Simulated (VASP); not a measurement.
# ZnP8 in VASP: further runs

ZnP8 is run at these levels: PBE+D3(BJ); tasks: single point.

Program: VASP 6.6.1. These are calculated values, not measurements. Logs are shortened: lines on timing, memory, paths and dates and some standing lists are left out, and cuts for length are marked.

**1. The cell of the first run**

The cell holds a slab with vacuum, 9 atoms: a = 3.323 Å, b = 4.167 Å, c = 26.264 Å, α = 90.00°, β = 90.00°, γ = 90.00°.

**2. Single point, PBE+D3(BJ)**

File INCAR:

```
ALGO = Normal
DIPOL = 0.5 0.5 0.489
EDIFF = 1E-6
ENCUT = 520
GGA = PE
IDIPOL = 3
ISIF = 2
ISMEAR = 0
IVDW = 12
LASPH = True
LCHARG = False
LDIPOL = True
LREAL = False
LWAVE = False
NBANDS = 36
NELM = 60
PREC = Accurate
SIGMA = 0.1
```

File KPOINTS:

```
k-points
0
Gamma
  9 7 1
```

File POSCAR:

```
ZnP8
1.0
    3.3225243309      0.0000000000      0.0000000000
    0.0000000000      4.1668622004      0.0000000000
    0.0000000000      0.0000000000     26.2641153283
P Zn
8 1
Direct
    0.5000000000      0.9280971962      0.3236354964
    0.0000000000      0.5719028038      0.3236354964
    0.5000000000      0.0719028038      0.4061950989
    0.0000000000      0.4280971962      0.4061950989
    0.0000000000      0.9278178076      0.5173263509
    0.5000000000      0.5721821924      0.5173263509
    0.0000000000      0.0732359302      0.5997013578
    0.5000000000      0.4267640698      0.5997013578
    0.5000000000      0.5732359302      0.7100423151
```

Potentials or basis: VASP PAW PBE potentials, release 64 (P, Zn).

Run with:

```
$ cat potpaw_PBE.64/P/POTCAR potpaw_PBE.64/Zn/POTCAR > POTCAR
$ mpirun -np 1 vasp_std > vasp.out
```

OUTCAR:

```text
EDIFF = 1E-6
   ENCUT = 520
   GGA = PE
   ISIF = 2
   ISMEAR = 0
   IVDW = 12
   LASPH = True
   LREAL = False
   NELM = 60
   PREC = Accurate
 IVDW          = 12

 ion  position               nearest neighbor table
   1  0.500  0.928  0.324-   2 2.23   2 2.23   3 2.25
   2  0.000  0.572  0.324-   1 2.23   1 2.23   4 2.25
   3  0.500  0.072  0.406-   4 2.23   4 2.23   1 2.25
   4  0.000  0.428  0.406-   3 2.23   3 2.23   2 2.25
   5  0.000  0.928  0.517-   6 2.23   6 2.23   7 2.25
   6  0.500  0.572  0.517-   5 2.23   5 2.23   8 2.25
   7  0.000  0.073  0.600-   8 2.22   8 2.22   5 2.25
   8  0.500  0.427  0.600-   7 2.22   7 2.22   6 2.25   9 2.96
   9  0.500  0.573  0.710-   8 2.96

  LATTYP: Found a simple orthorhombic cell.
 ALAT       =     3.3225243309
 B/A-ratio  =     1.2541254135
 C/A-ratio  =     7.9048677188

  Lattice vectors:

 A1 = (   3.3225243309,   0.0000000000,   0.0000000000)
 A2 = (   0.0000000000,   4.1668622004,   0.0000000000)
 A3 = (   0.0000000000,   0.0000000000,  26.2641153283)

Analysis of symmetry for initial positions (statically):
=====================================================================
 Subroutine PRICEL returns:
 Original cell was already a primitive cell.

 Routine SETGRP: Setting up the symmetry group for a
 simple orthorhombic supercell.

 Subroutine GETGRP returns: Found  2 space group operations
 (whereof  2 operations were pure point group operations)
 out of a pool of  8 trial point group operations.

The static configuration has the point symmetry C_1h.

Analysis of symmetry for dynamics (positions and initial velocities):
=====================================================================
 Subroutine PRICEL returns:
 Original cell was already a primitive cell.

 Routine SETGRP: Setting up the symmetry group for a
 simple orthorhombic supercell.

 Subroutine GETGRP returns: Found  2 space group operations
 (whereof  2 operations were pure point group operations)
 out of a pool of  8 trial point group operations.

The dynamic configuration has the point symmetry C_1h.

 Subroutine INISYM returns: Found  2 space group operations
 (whereof  2 operations are pure point group operations),
 and found     1 'primitive' translations

----------------------------------------------------------------------------------------

[... 114 lines left out ...]
   EMIN   =  10.00;   EMAX   =-10.00  energy-range for DOS
   EFERMI =   0.00;   METHOD = LEGACY
   ISMEAR =     0;   SIGMA  =   0.10  broadening in eV -4-tet -1-fermi 0-gaus
   EFERMI_NEDOS =   21; number of points for ismear=-14 and -15
   IALGO  =     38    algorithm
   IMIX   =      4    mixing-type and parameters
     AMIX     =   0.40;   BMIX     =  1.00
     AMIX_MAG =   1.60;   BMIX_MAG =  1.00
  volume/ion in A,a.u.               =      40.40       272.64
  Fermi-wavevector in a.u.,A,eV,Ry     =   0.856109  1.617812  9.972026  0.732923
  Thomas-Fermi vector in A             =   1.972961
   LORBIT       =      0    0 simple, 1 ext, 2 COOP (PROOUT), +10 PAW based schemes
   GGA     = PE    functional components
   LHFCALC =     F    Hartree Fock is set to
   AEXX    =    0.0000 exact exchange contribution
   IVDW    =    12    specifies the selected vdW correction
   LEPSILON=     F    determine dielectric tensor
   LRPA    =     F    only Hartree local field effects (RPA)
 non-spin polarized calculation
 Gauss-broadening in eV      SIGMA  =   0.10
  energy-cutoff  :      520.00
  volume of cell :      363.61
 maximum number of plane-waves:      9856
 NGX is ok and might be reduce to    28
   NGX = 13   NGY = 15   NGZ = 97

 dipolmoment           0.000000      0.000000      0.366704 electrons x Angstroem

 number of electron      51.9999991 magnetization

 dipolmoment           0.000000      0.000000     -0.005136 electrons x Angstroem

 Free energy of the ion-electron system (eV)
  ---------------------------------------------------
  ext. energy  EPLUGINS =         0.00000000
  ---------------------------------------------------
  free energy    TOTEN  =       -42.97039783 eV

  energy without entropy =      -42.96407564  energy(sigma->0) =      -42.96723674

 E-fermi :   0.5571     XC(G=0):  -5.2203

 val. band max:        0.5148629814   @ k =   0.4444   0.4286   0.0000
 cond. band min:       0.5608702371   @ k =   0.0000   0.0000   0.0000
 fundamental gap:      0.0460072558
 Fermi energy:         0.5571039139

 k-point     1 :       0.0000    0.0000    0.0000
  band No.  band energies     occupation
      1     -15.4807      2.00000
      2     -15.2046      2.00000
      3     -12.8529      2.00000
      4     -12.3493      2.00000
      5      -8.6764      2.00000
      6      -8.4642      2.00000
[... 769 lines left out ...]
     35       4.9627      0.00000
     36       5.1050      0.00000

------------------------ aborting loop because EDIFF is reached ----------------------------------------

 vacuum level on the upper side and lower side of the slab       (xc-potential included)        -0.264        -0.238

 Edisp (eV)   -3.03631

 E8    (eV) :    -1.1937

  FORCE on cell =-STRESS in cart. coord.  units (eV):
  Direction    XX          YY          ZZ          XY          YZ          ZX
  --------------------------------------------------------------------------------------
  -------------------------------------------------------------------------------------
  Total      -0.51760    -0.06194     0.07435     0.00000     0.08191     0.00000
  in kB      -2.28070    -0.27293     0.32762     0.00000     0.36091     0.00000
  external pressure =       -0.74 kB  Pullay stress =        0.00 kB

 VOLUME and BASIS-vectors are now :
 -----------------------------------------------------------------------------
  energy-cutoff  :      520.00
  volume of cell :      363.61
      direct lattice vectors                 reciprocal lattice vectors
     3.322524331  0.000000000  0.000000000     0.300975975  0.000000000  0.000000000
     0.000000000  4.166862200  0.000000000     0.000000000  0.239988738  0.000000000
     0.000000000  0.000000000 26.264115328     0.000000000  0.000000000  0.038074764

 POSITION                                       TOTAL-FORCE (eV/Angst)
 -----------------------------------------------------------------------------------
      1.66126      3.86725      8.50000         0.000000     -0.129807      0.059766
      0.00000      2.38304      8.50000         0.000000      0.129999      0.085343
      1.66126      0.29961     10.66835         0.000000      0.043847     -0.090337
      0.00000      1.78382     10.66835         0.000000     -0.029607     -0.061261
      0.00000      3.86609     13.58712         0.000000     -0.045085      0.019992
      1.66126      2.38420     13.58712         0.000000      0.064656     -0.164307
      0.00000      0.30516     15.75063         0.000000     -0.156593      0.154139
      1.66126      1.77827     15.75063         0.000000      0.057134     -0.027121
      1.66126      2.38860     18.64863         0.000000      0.065457      0.023786
 -----------------------------------------------------------------------------------
    total drift:                                0.000000     -0.001325     -0.000754

  FREE ENERGIE OF THE ION-ELECTRON SYSTEM (eV)
  ---------------------------------------------------
  free  energy   TOTEN  =       -46.0067073315 eV

  energy  without entropy=      -46.0003851444  energy(sigma->0) =      -46.00354624

 vacuum level on the upper side and lower side of the slab         4.652         4.681
```

OSZICAR:

```text
N       E                     dE             d eps       ncg     rms          rms(c)
DAV:   1     0.323841790981E+03    0.32384E+03   -0.19893E+04  1440   0.118E+03
DAV:   2    -0.640576737925E+01   -0.33025E+03   -0.31640E+03  1860   0.242E+02
DAV:   3    -0.421849822105E+02   -0.35779E+02   -0.35296E+02  1732   0.825E+01
[... 22 lines left out ...]
DAV:  26    -0.429703822182E+02   -0.24892E-04   -0.12110E-05  1944   0.233E-02    0.194E-02
DAV:  27    -0.429703893466E+02   -0.71284E-05   -0.32705E-06  1532   0.104E-02    0.184E-02
DAV:  28    -0.429703920825E+02   -0.27359E-05   -0.75676E-07  1288   0.728E-03    0.169E-02
DAV:  29    -0.429703970826E+02   -0.50001E-05   -0.28375E-06  1476   0.105E-02    0.181E-02
DAV:  30    -0.429703978308E+02   -0.74817E-06   -0.11783E-06  1244   0.585E-03
   1 F= -.46006707E+02 E0= -.46003546E+02  d E =-.632219E-02
```

stdout:

```text
POSCAR found type information on POSCAR P Zn
 POSCAR found :  2 types and       9 ions
 scaLAPACK will be used
 LDA part: xc-table for (Slater+PW92), standard interpolation
 POSCAR, INCAR and KPOINTS ok, starting setup
 FFT: planning ... GRIDC
 FFT: planning ... GRID_SOFT
 FFT: planning ... GRID
 WAVECAR not read
 entering main loop
```

It took 7.2 min on 1 thread of Intel Xeon Platinum 8488C (Sapphire Rapids), shared host; peak memory 0.54 GiB.

What came out:

```
Free energy                : -46.0067 eV
Largest force              : 0.220 eV/Å
Band gap on the k mesh     : 0.05 eV (least direct gap 0.11 eV)
Dispersion energy per atom : -0.337 eV
```

Forces in eV/Å, atoms in the order of the input:
```
P    0.000 -0.130  0.060
P    0.000  0.130  0.085
P    0.000  0.044 -0.090
P    0.000 -0.030 -0.061
P    0.000 -0.045  0.020
P    0.000  0.065 -0.164
P    0.000 -0.157  0.154
P    0.000  0.057 -0.027
Zn   0.000  0.065  0.024
```

Caveat: semilocal functionals underestimate gaps, and a narrow one can read as zero.

**3. Single point, PBE+D3(BJ)**

File INCAR:

```
SYSTEM = ZnP8
PREC = Accurate
ENCUT = 520
EDIFF = 1E-7
ISMEAR = 0
SIGMA = 0.1
LREAL = .FALSE.
LASPH = .TRUE.
NELM = 100
ALGO = Normal
ISIF = 2
LWAVE = .FALSE.
LCHARG = .FALSE.
LDIPOL = .TRUE.
IDIPOL = 3
DIPOL = 0.5 0.5 0.489
GGA = PE
IVDW = 12
NBANDS = 36
```

File KPOINTS:

```
regular mesh
0
G
  9 7 1
  0 0 0
```

Edit POSCAR of step 2 so:

```diff
@@ -16,2 +16,2 @@
     0.5000000000      0.4267640698      0.5997013578
-    0.5000000000      0.5732359302      0.7100423151
+    0.0000000000      0.8232359302      0.7064886975
```

Potentials or basis: VASP PAW PBE potentials, release 64 (P, Zn).

Run with:

```
$ cat potpaw_PBE.64/P/POTCAR potpaw_PBE.64/Zn/POTCAR > POTCAR
$ mpirun -np 1 vasp_std > vasp.out
```

Wall time 6.5 min (1 thread of AMD EPYC 9R45 (Zen 5), shared host); peak memory 0.53 GiB.

It converged, with:

| Item | Value |
| --- | --- |
| Free energy | -46.0406 eV |
| Largest force | 0.232 eV/Å |
| Band gap on the k mesh | zero (filled and empty bands touch) |
| Dispersion energy per atom | -0.339 eV |

Forces in eV/Å, atoms in the order of the input:
```
P    0.000 -0.126  0.083
P    0.000  0.127  0.066
P    0.000  0.026 -0.071
P    0.000 -0.036 -0.091
P    0.000 -0.062 -0.135
P    0.000  0.046  0.002
P    0.000 -0.046 -0.020
P    0.000  0.162  0.166
Zn   0.000 -0.090  0.001
```

Levels at points of the mesh, in eV from the Fermi level:
```csv
k point,band 22,band 23,band 24,band 25,band 26,band 27,band 28,band 29,band 30,band 31
"(0.00, 0.00, 0.00)",-2.68,-2.33,-2.24,-1.03,-0.10,-0.03,0.57,0.81,0.99,1.96
```

**4. Single point, PBE+D3(BJ)**

File INCAR:

```
SYSTEM = ZnP8
PREC = Accurate
ENCUT = 520
EDIFF = 1E-6
ISMEAR = 0
SIGMA = 0.1
LREAL = .False.
LASPH = .True.
NELM = 60
ALGO = Normal
ISIF = 2
LWAVE = .False.
LCHARG = .False.
LDIPOL = .True.
IDIPOL = 3
DIPOL = 0.5 0.5 0.490
GGA = PE
IVDW = 12
NBANDS = 36
```

File KPOINTS:

```
regular mesh
0
Gamma
  9 7 1
  0 0 0
```

Edit POSCAR of step 3 so:

```diff
@@ -16,2 +16,2 @@
     0.5000000000      0.4267640698      0.5997013578
-    0.0000000000      0.8232359302      0.7064886975
+    0.0000000000      0.0732359302      0.7131306926
```

Run with:

```
$ cat potpaw_PBE.64/P/POTCAR potpaw_PBE.64/Zn/POTCAR > POTCAR
$ mpirun -np 1 vasp_std > vasp.out
```

Wall time 4.3 min (1 thread of AMD EPYC 9R45 (Zen 5), shared host); peak memory 0.5 GiB.

The run converged. Its results:

```
Free energy                : -45.9863 eV
Largest force              : 0.176 eV/Å
Band gap on the k mesh     : 0.14 eV
Dispersion energy per atom : -0.336 eV
```

Forces in eV/Å, atoms in the order of the input:
```
P    0.000 -0.132  0.091
P    0.000  0.131  0.059
P    0.000  0.039 -0.056
P    0.000 -0.053 -0.091
P    0.000 -0.075 -0.156
P    0.000  0.047  0.028
P    0.000 -0.094  0.027
P    0.000  0.145  0.100
Zn   0.000 -0.007 -0.002
```

Levels at points of the mesh, in eV from the valence-band top:
```tsv
k point	band 24	band 25	band 26	band 27	band 28	band 29
(0.00, 0.00, 0.00)	-2.19	-0.83	0.00	0.14	0.76	0.91
```

Caveat: semilocal functionals underestimate gaps, and a narrow one can read as zero.

**5. Overview**

| cell | gap on the mesh (eV) | largest force (eV/Å) |
| --- | --- | --- |
| as given, atomic positions A | 0.05 | 0.22 |
| as given, atomic positions B | none | 0.23 |
| as given, atomic positions C | 0.14 | 0.18 |

Alike in all rows: task single point; level PBE+D3(BJ); potentials or basis VASP PAW PBE potentials, release 64 (P, Zn); no spin polarisation; k mesh 9 × 7 × 1; cutoff (eV) 520; smearing gaussian 0.1 eV.

Caveats: semilocal functionals underestimate gaps, and a narrow one can read as zero (at least some runs).

Total energies depend on the potentials used, so only differences within one code and one set of settings carry meaning.

The gap in the log of VASP goes by the Fermi energy; the results here count the filled bands.